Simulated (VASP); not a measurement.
# LaAs (Fm-3m) in VASP: notebook, part 2 of 2

VASP 6.6.1.

### 4 Electric field gradients, PBEsol (volume scaled by 1.04)

INCAR

```
  ALGO = Normal
  EDIFF = 1E-8
  ENCUT = 520
  GGA = PS
  ISIF = 2
  ISMEAR = -1
  LASPH = True
  LCHARG = False
  LEFG = True
  LREAL = False
  LWAVE = False
  NBANDS = 15
  NELM = 80
  PREC = Accurate
  SIGMA = 0.05
```

KPOINTS

```
k-points
0
Gamma
  12 12 12
```

POSCAR

```
LaAs
1.0
    0.0000000000      3.1028006742      3.1028006742
    3.1028006742      0.0000000000      3.1028006742
    3.1028006742      3.1028006742      0.0000000000
La As
1 1
Direct
    0.0000000000      0.0000000000      0.0000000000
    0.5000000000      0.5000000000      0.5000000000
```

Potentials or basis: VASP PAW PBE potentials, release 64 (La, As).

The run is started by

```sh
> cat potpaw_PBE.64/La/POTCAR potpaw_PBE.64/As/POTCAR > POTCAR
> mpirun -np 1 vasp_std > vasp.out
```

OUTCAR:

```text
EDIFF = 1E-8
   ENCUT = 520
   GGA = PS
   ISIF = 2
   ISMEAR = -1
   LASPH = True
   LREAL = False
   NELM = 80
   PREC = Accurate

 ion  position               nearest neighbor table
   1  0.000  0.000  0.000-   2 3.10   2 3.10   2 3.10   2 3.10   2 3.10   2 3.10
   2  0.500  0.500  0.500-   1 3.10   1 3.10   1 3.10   1 3.10   1 3.10   1 3.10

  LATTYP: Found a face centered cubic cell.
 ALAT       =     6.2056013484

  Lattice vectors:

 A1 = (   0.0000000000,   3.1028006742,   3.1028006742)
 A2 = (   3.1028006742,   0.0000000000,   3.1028006742)
 A3 = (   3.1028006742,   3.1028006742,   0.0000000000)

Analysis of symmetry for initial positions (statically):
=====================================================================
 Subroutine PRICEL returns:
 Original cell was already a primitive cell.

 Routine SETGRP: Setting up the symmetry group for a
 face centered cubic supercell.

 Subroutine GETGRP returns: Found 48 space group operations
 (whereof 48 operations were pure point group operations)
 out of a pool of 48 trial point group operations.

The static configuration has the point symmetry O_h .

Analysis of symmetry for dynamics (positions and initial velocities):
=====================================================================
 Subroutine PRICEL returns:
 Original cell was already a primitive cell.

 Routine SETGRP: Setting up the symmetry group for a
 face centered cubic supercell.

 Subroutine GETGRP returns: Found 48 space group operations
 (whereof 48 operations were pure point group operations)
 out of a pool of 48 trial point group operations.

[... 167 lines left out ...]
     11       7.2518      0.00000
     12       8.0142      0.00000
     13       8.1181      0.00000
     14       8.1181      0.00000
[... 401 lines left out ...]
      2     -10.5048      2.00000
      3     -10.1420      2.00000
      4     -10.0741      2.00000
      5      -3.1202      2.00000
      6       2.8901      2.00000
      7       4.1204      2.00000
      8       4.2024      2.00000
      9       7.8330      0.00000
     10       8.0588      0.00000
     11       8.1336      0.00000
     12       8.3544      0.00000
     13       8.3916      0.00000
     14       8.4543      0.00000
     15       8.4965      0.00000

 [... further k-points ...]
[... 5 lines left out ...]
  --------------------------------------------------------------------------------------
  -------------------------------------------------------------------------------------
  Total       -1.1177268     -1.1177268     -1.1177268     -0.0000000     -0.0000000      0.0000000
  in kB      -29.9746848    -29.9746848    -29.9746848     -0.0000000     -0.0000000      0.0000000
  external PRESSURE =     -29.9746848 kB  Pullay stress =       0.0000000 kB

 VOLUME and BASIS-vectors are now :
 -----------------------------------------------------------------------------
  energy-cutoff  :      520.00
  volume of cell :       59.74
      direct lattice vectors                 reciprocal lattice vectors
     0.000000000  3.102800674  3.102800674    -0.161144737  0.161144737  0.161144737
     3.102800674  0.000000000  3.102800674     0.161144737 -0.161144737  0.161144737
     3.102800674  3.102800674  0.000000000     0.161144737  0.161144737 -0.161144737

 POSITION                                       TOTAL-FORCE (eV/Angst)
 -----------------------------------------------------------------------------------
      0.00000      0.00000      0.00000        -0.000000     -0.000000      0.000000
      3.10280      3.10280      3.10280         0.000000      0.000000     -0.000000
 -----------------------------------------------------------------------------------
    total drift:                                0.000000      0.000000      0.000000

  FREE ENERGIE OF THE ION-ELECTRON SYSTEM (eV)
  ---------------------------------------------------
  free  energy   TOTEN  =       -13.5090958879 eV

  energy  without entropy=      -13.5077710567  energy(sigma->0) =      -13.50843347

 Electric field gradients (V/A^2)
---------------------------------------------------------------------
 ion       V_xx      V_yy      V_zz      V_xy      V_xz      V_yz
---------------------------------------------------------------------
   1       0.000    -0.000     0.000    -0.000    -0.000    -0.000
   2      -0.000     0.000    -0.000     0.000     0.000     0.000
---------------------------------------------------------------------

 Electric field gradients after diagonalization (V/A^2)
 (convention: |V_zz| > |V_xx| > |V_yy|)
----------------------------------------------------------------------
 ion       V_xx      V_yy      V_zz     asymmetry (V_yy - V_xx)/ V_zz
----------------------------------------------------------------------
   1       0.000     0.000    -0.000       0.000
   2      -0.000    -0.000     0.000       0.000
----------------------------------------------------------------------

           NMR quadrupolar parameters

 Cq : quadrupolar parameter    Cq=e*Q*V_zz/h
 eta: asymmetry parameters     (V_yy - V_xx)/ V_zz
 Q  : nuclear electric quadrupole moment in mb (millibarn)
----------------------------------------------------------------------
 ion       Cq(MHz)       eta       Q (mb)
----------------------------------------------------------------------
   1      -0.000       0.000       1.000
   2       0.000       0.000       1.000
----------------------------------------------------------------------
```

OSZICAR:

```text
N       E                     dE             d eps       ncg     rms          rms(c)
DAV:   1     0.126603426700E+03    0.12660E+03   -0.56190E+03  2184   0.132E+03
DAV:   2    -0.786489800039E+00   -0.12739E+03   -0.11627E+03  2683   0.194E+02
DAV:   3    -0.131747934995E+02   -0.12388E+02   -0.12064E+02  3091   0.963E+01
[... 11 lines left out ...]
DAV:  15    -0.135090960089E+02   -0.44829E-06   -0.48202E-06  3694   0.153E-02    0.401E-03
DAV:  16    -0.135090958571E+02    0.15180E-06   -0.10966E-06  3937   0.683E-03    0.697E-04
DAV:  17    -0.135090958768E+02   -0.19677E-07   -0.20336E-07  4128   0.254E-03    0.537E-04
DAV:  18    -0.135090958907E+02   -0.13840E-07   -0.13771E-08  1834   0.863E-04    0.249E-04
DAV:  19    -0.135090958879E+02    0.27824E-08   -0.47778E-09  1307   0.689E-04
   1 F= -.13509096E+02 E0= -.13508433E+02  d E =-.132483E-02
```

Run time: 2.4 min. Hardware: 1 thread of AMD EPYC 9R45 (Zen 5), shared host; peak memory 0.23 GiB.

What came out:

```yaml
Free_energy: -13.5091 eV
Pressure: -3.0 GPa
Band_gap_on_the_k_mesh: zero (band 8 reaches 5.76 eV, above the bottom of band 9 at 5.50 eV)
```

Caveat: without QUAD_EFG the Cq values of the log hold for a quadrupole moment of 1 mb, not for the nuclei; the PAW data sets were made with another functional, which shifts forces and pressure a little; spin-orbit coupling is left out, which moves the levels of the heavy elements.

### 5 Electric field gradients, PBEsol (volume scaled by 1.06)

INCAR

```
SYSTEM = LaAs
PREC = Accurate
ENCUT = 520
EDIFF = 1E-8
ISMEAR = -1
SIGMA = 0.05
LREAL = .False.
LASPH = .True.
NELM = 60
ALGO = Normal
ISIF = 2
LWAVE = .False.
LCHARG = .False.
GGA = PS
LEFG = .True.
NBANDS = 15
```

KPOINTS

```
Automatic mesh
0
Gamma
  12 12 12
  0 0 0
```

POSCAR

```
LaAs
1.0
    0.0000000000      3.1225642687      3.1225642687
    3.1225642687      0.0000000000      3.1225642687
    3.1225642687      3.1225642687      0.0000000000
La As
1 1
Direct
    0.0000000000      0.0000000000      0.0000000000
    0.5000000000      0.5000000000      0.5000000000
```

Potentials or basis: VASP PAW PBE potentials, release 64 (La, As).

The run is started by

```sh
> cat potpaw_PBE.64/La/POTCAR potpaw_PBE.64/As/POTCAR > POTCAR
> mpirun -np 1 vasp_std > vasp.out
```

OUTCAR:

```text
SYSTEM = LaAs
   PREC = Accurate
   ENCUT = 520
   EDIFF = 1E-8
   ISMEAR = -1
   LREAL = .False.
   LASPH = .True.
   NELM = 60
   ISIF = 2
   GGA = PS

 ion  position               nearest neighbor table
   1  0.000  0.000  0.000-   2 3.12   2 3.12   2 3.12   2 3.12   2 3.12   2 3.12
   2  0.500  0.500  0.500-   1 3.12   1 3.12   1 3.12   1 3.12   1 3.12   1 3.12

  LATTYP: Found a face centered cubic cell.
 ALAT       =     6.2451285374

  Lattice vectors:

 A1 = (   0.0000000000,   3.1225642687,   3.1225642687)
[... 645 lines left out ...]
  ---------------------------------------------------
  free  energy   TOTEN  =       -13.4837664284 eV

  energy  without entropy=      -13.4824768250  energy(sigma->0) =      -13.48312163

 Electric field gradients (V/A^2)
---------------------------------------------------------------------
 ion       V_xx      V_yy      V_zz      V_xy      V_xz      V_yz
---------------------------------------------------------------------
   1      -0.000     0.000    -0.000    -0.000    -0.000    -0.000
   2      -0.000     0.000    -0.000     0.000     0.000     0.000
---------------------------------------------------------------------

 Electric field gradients after diagonalization (V/A^2)
 (convention: |V_zz| > |V_xx| > |V_yy|)
----------------------------------------------------------------------
 ion       V_xx      V_yy      V_zz     asymmetry (V_yy - V_xx)/ V_zz
----------------------------------------------------------------------
   1       0.000     0.000    -0.001       0.000
   2      -0.000    -0.000     0.000       0.000
----------------------------------------------------------------------

           NMR quadrupolar parameters

 Cq : quadrupolar parameter    Cq=e*Q*V_zz/h
 eta: asymmetry parameters     (V_yy - V_xx)/ V_zz
 Q  : nuclear electric quadrupole moment in mb (millibarn)
----------------------------------------------------------------------
 ion       Cq(MHz)       eta       Q (mb)
----------------------------------------------------------------------
   1      -0.000       0.000       1.000
   2       0.000       0.000       1.000
----------------------------------------------------------------------
```

Run time: 2.3 min. Hardware: 1 thread of AMD EPYC 9R45 (Zen 5), shared host; peak memory 0.23 GiB.

What came out:

| Item | Value |
| --- | --- |
| Free energy | -13.4838 eV |
| Pressure | -4.1 GPa |
| Band gap on the k mesh | zero (band 8 reaches 5.59 eV, above the bottom of band 9 at 5.38 eV) |

Caveat: without QUAD_EFG the Cq values of the log hold for a quadrupole moment of 1 mb, not for the nuclei; the PAW data sets were made with another functional, which shifts forces and pressure a little; spin-orbit coupling is left out, which moves the levels of the heavy elements.

### 6 Electric field gradients, PBEsol (volume scaled by 0.94)

INCAR

```
PREC = Accurate ; ENCUT = 520
EDIFF = 1E-8 ; ISMEAR = -1
SIGMA = 0.05 ; LREAL = False
LASPH = True ; NELM = 100
ALGO = Normal ; ISIF = 2
LWAVE = False ; LCHARG = False
GGA = PS ; LEFG = True
NBANDS = 15
```

KPOINTS

```
regular mesh
0
Gamma
  12 12 12
```

POSCAR

```
LaAs
1.0
    0.0000000000      2.9999824579      2.9999824579
    2.9999824579      0.0000000000      2.9999824579
    2.9999824579      2.9999824579      0.0000000000
La As
1 1
Direct
    0.0000000000      0.0000000000      0.0000000000
    0.5000000000      0.5000000000      0.5000000000
```

Potentials or basis: VASP PAW PBE potentials, release 64 (La, As).

The run is started by

```sh
> cat potpaw_PBE.64/La/POTCAR potpaw_PBE.64/As/POTCAR > POTCAR
> mpirun -np 1 vasp_std > vasp.out
```

OUTCAR:

```text
PREC = Accurate
   ENCUT = 520
   EDIFF = 1E-8
   ISMEAR = -1
   LREAL = False
   LASPH = True
   NELM = 100
   ISIF = 2
   GGA = PS

 ion  position               nearest neighbor table
   1  0.000  0.000  0.000-   2 3.00   2 3.00   2 3.00   2 3.00   2 3.00   2 3.00
   2  0.500  0.500  0.500-   1 3.00   1 3.00   1 3.00   1 3.00   1 3.00   1 3.00

  LATTYP: Found a face centered cubic cell.
 ALAT       =     5.9999649158

  Lattice vectors:

 A1 = (   0.0000000000,   2.9999824579,   2.9999824579)
 A2 = (   2.9999824579,   0.0000000000,   2.9999824579)
 A3 = (   2.9999824579,   2.9999824579,   0.0000000000)

Analysis of symmetry for initial positions (statically):
=====================================================================
 Subroutine PRICEL returns:
 Original cell was already a primitive cell.

 Routine SETGRP: Setting up the symmetry group for a
 face centered cubic supercell.

 Subroutine GETGRP returns: Found 48 space group operations
 (whereof 48 operations were pure point group operations)
 out of a pool of 48 trial point group operations.

The static configuration has the point symmetry O_h .

Analysis of symmetry for dynamics (positions and initial velocities):
=====================================================================
 Subroutine PRICEL returns:
 Original cell was already a primitive cell.

 Routine SETGRP: Setting up the symmetry group for a
 face centered cubic supercell.

 Subroutine GETGRP returns: Found 48 space group operations
 (whereof 48 operations were pure point group operations)
 out of a pool of 48 trial point group operations.

The dynamic configuration has the point symmetry O_h .
[... 164 lines left out ...]
     10       8.1408      0.00000
     11       8.1408      0.00000
     12       9.1602      0.00000
     13       9.1602      0.00000
     14       9.1993      0.00000
[... 401 lines left out ...]
      2      -9.5056      2.00000
      3      -8.9500      2.00000
      4      -8.8466      2.00000
      5      -2.1552      2.00000
      6       3.5811      2.00000
      7       4.8372      2.00000
      8       5.0025      2.00000
      9       8.9320      0.00000
     10       9.2497      0.00000
     11       9.3517      0.00000
     12       9.6602      0.00000
     13       9.7105      0.00000
     14       9.7990      0.00000
     15       9.8461      0.00000

 [... further k-points ...]
[... 5 lines left out ...]
  --------------------------------------------------------------------------------------
  -------------------------------------------------------------------------------------
  Total        1.4709385      1.4709385      1.4709385      0.0000000      0.0000000      0.0000000
  in kB       43.6434375     43.6434375     43.6434375      0.0000000      0.0000000      0.0000000
  external PRESSURE =      43.6434375 kB  Pullay stress =       0.0000000 kB

 VOLUME and BASIS-vectors are now :
 -----------------------------------------------------------------------------
  energy-cutoff  :      520.00
  volume of cell :       54.00
      direct lattice vectors                 reciprocal lattice vectors
     0.000000000  2.999982458  2.999982458    -0.166667641  0.166667641  0.166667641
     2.999982458  0.000000000  2.999982458     0.166667641 -0.166667641  0.166667641
     2.999982458  2.999982458  0.000000000     0.166667641  0.166667641 -0.166667641

 POSITION                                       TOTAL-FORCE (eV/Angst)
 -----------------------------------------------------------------------------------
      0.00000      0.00000      0.00000        -0.000000      0.000000     -0.000000
      2.99998      2.99998      2.99998         0.000000     -0.000000      0.000000
 -----------------------------------------------------------------------------------
    total drift:                                0.000000     -0.000000     -0.000000

  FREE ENERGIE OF THE ION-ELECTRON SYSTEM (eV)
  ---------------------------------------------------
  free  energy   TOTEN  =       -13.4953744392 eV

  energy  without entropy=      -13.4935511003  energy(sigma->0) =      -13.49446277

 Electric field gradients (V/A^2)
---------------------------------------------------------------------
 ion       V_xx      V_yy      V_zz      V_xy      V_xz      V_yz
---------------------------------------------------------------------
   1      -0.000    -0.000    -0.000     0.000     0.000     0.000
   2      -0.000     0.000     0.000     0.000     0.000     0.000
---------------------------------------------------------------------

 Electric field gradients after diagonalization (V/A^2)
 (convention: |V_zz| > |V_xx| > |V_yy|)
----------------------------------------------------------------------
 ion       V_xx      V_yy      V_zz     asymmetry (V_yy - V_xx)/ V_zz
----------------------------------------------------------------------
   1      -0.000    -0.000     0.000       0.000
   2      -0.000    -0.000     0.000       0.000
----------------------------------------------------------------------

           NMR quadrupolar parameters

 Cq : quadrupolar parameter    Cq=e*Q*V_zz/h
 eta: asymmetry parameters     (V_yy - V_xx)/ V_zz
 Q  : nuclear electric quadrupole moment in mb (millibarn)
----------------------------------------------------------------------
 ion       Cq(MHz)       eta       Q (mb)
----------------------------------------------------------------------
   1       0.000       0.000       1.000
   2       0.000       0.000       1.000
----------------------------------------------------------------------
```

OSZICAR:

```text
N       E                     dE             d eps       ncg     rms          rms(c)
DAV:   1     0.128941986313E+03    0.12894E+03   -0.57310E+03  2192   0.138E+03
DAV:   2     0.366560626645E+00   -0.12858E+03   -0.11614E+03  2639   0.206E+02
DAV:   3    -0.130856071109E+02   -0.13452E+02   -0.12884E+02  3224   0.100E+02
[... 11 lines left out ...]
DAV:  15    -0.134953745295E+02   -0.47132E-06   -0.52173E-06  3590   0.162E-02    0.455E-03
DAV:  16    -0.134953743737E+02    0.15585E-06   -0.12458E-06  4090   0.644E-03    0.110E-03
DAV:  17    -0.134953744168E+02   -0.43148E-07   -0.15073E-07  4227   0.217E-03    0.421E-04
DAV:  18    -0.134953744450E+02   -0.28172E-07   -0.93804E-09  1855   0.916E-04    0.244E-04
DAV:  19    -0.134953744392E+02    0.57832E-08   -0.24712E-09  1227   0.650E-04
   1 F= -.13495374E+02 E0= -.13494463E+02  d E =-.182334E-02
```

stdout:

```text
POSCAR found type information on POSCAR LaAs
 POSCAR found :  2 types and       2 ions
 scaLAPACK will be used
 -----------------------------------------------------------------------------
|                                                                             |
|                                                                             |
|     You enforced a specific xc type in the INCAR file but a different       |
|     I HOPE YOU KNOW WHAT YOU ARE DOING!                                     |
|                                                                             |
 -----------------------------------------------------------------------------

 LDA part: xc-table for (Slater+PW92), standard interpolation
 POSCAR, INCAR and KPOINTS ok, starting setup
 FFT: planning ... GRIDC
 FFT: planning ... GRID_SOFT
 FFT: planning ... GRID
 WAVECAR not read
 entering main loop
ion   1

ion   2
```

It took 49 s on 1 thread of Intel Xeon Platinum 8488C (Sapphire Rapids), shared host; peak memory 0.23 GiB.

Results:

```yaml
Free_energy: -13.4954 eV
Pressure: 4.4 GPa
Band_gap_on_the_k_mesh: zero (band 8 reaches 6.68 eV, above the bottom of band 9 at 6.39 eV)
```

Caveat: without QUAD_EFG the Cq values of the log hold for a quadrupole moment of 1 mb, not for the nuclei; the PAW data sets were made with another functional, which shifts forces and pressure a little; spin-orbit coupling is left out, which moves the levels of the heavy elements.

### 7 Overview

| cell | gap on the mesh (eV) | pressure (GPa) |
| --- | --- | --- |
| a = 4.345 Å, angles 60.0°, 2 atoms | none | -1.2 |
| a = 4.360 Å, angles 60.0°, 2 atoms | none | -1.8 |
| a = 4.388 Å, angles 60.0°, 2 atoms | none | -3.0 |
| a = 4.416 Å, angles 60.0°, 2 atoms | none | -4.1 |
| a = 4.243 Å, angles 60.0°, 2 atoms | none | 4.4 |

Alike in all rows: task electric field gradients; level PBEsol; potentials or basis VASP PAW PBE potentials, release 64 (La, As); no spin polarisation; k mesh 12 × 12 × 12; cutoff (eV) 520; smearing fermi-dirac 0.05 eV.

Caveats: the PAW data sets were made with another functional, which shifts forces and pressure a little; spin-orbit coupling is left out, which moves the levels of the heavy elements.

Absolute energies hang on the potentials; compare differences alone.
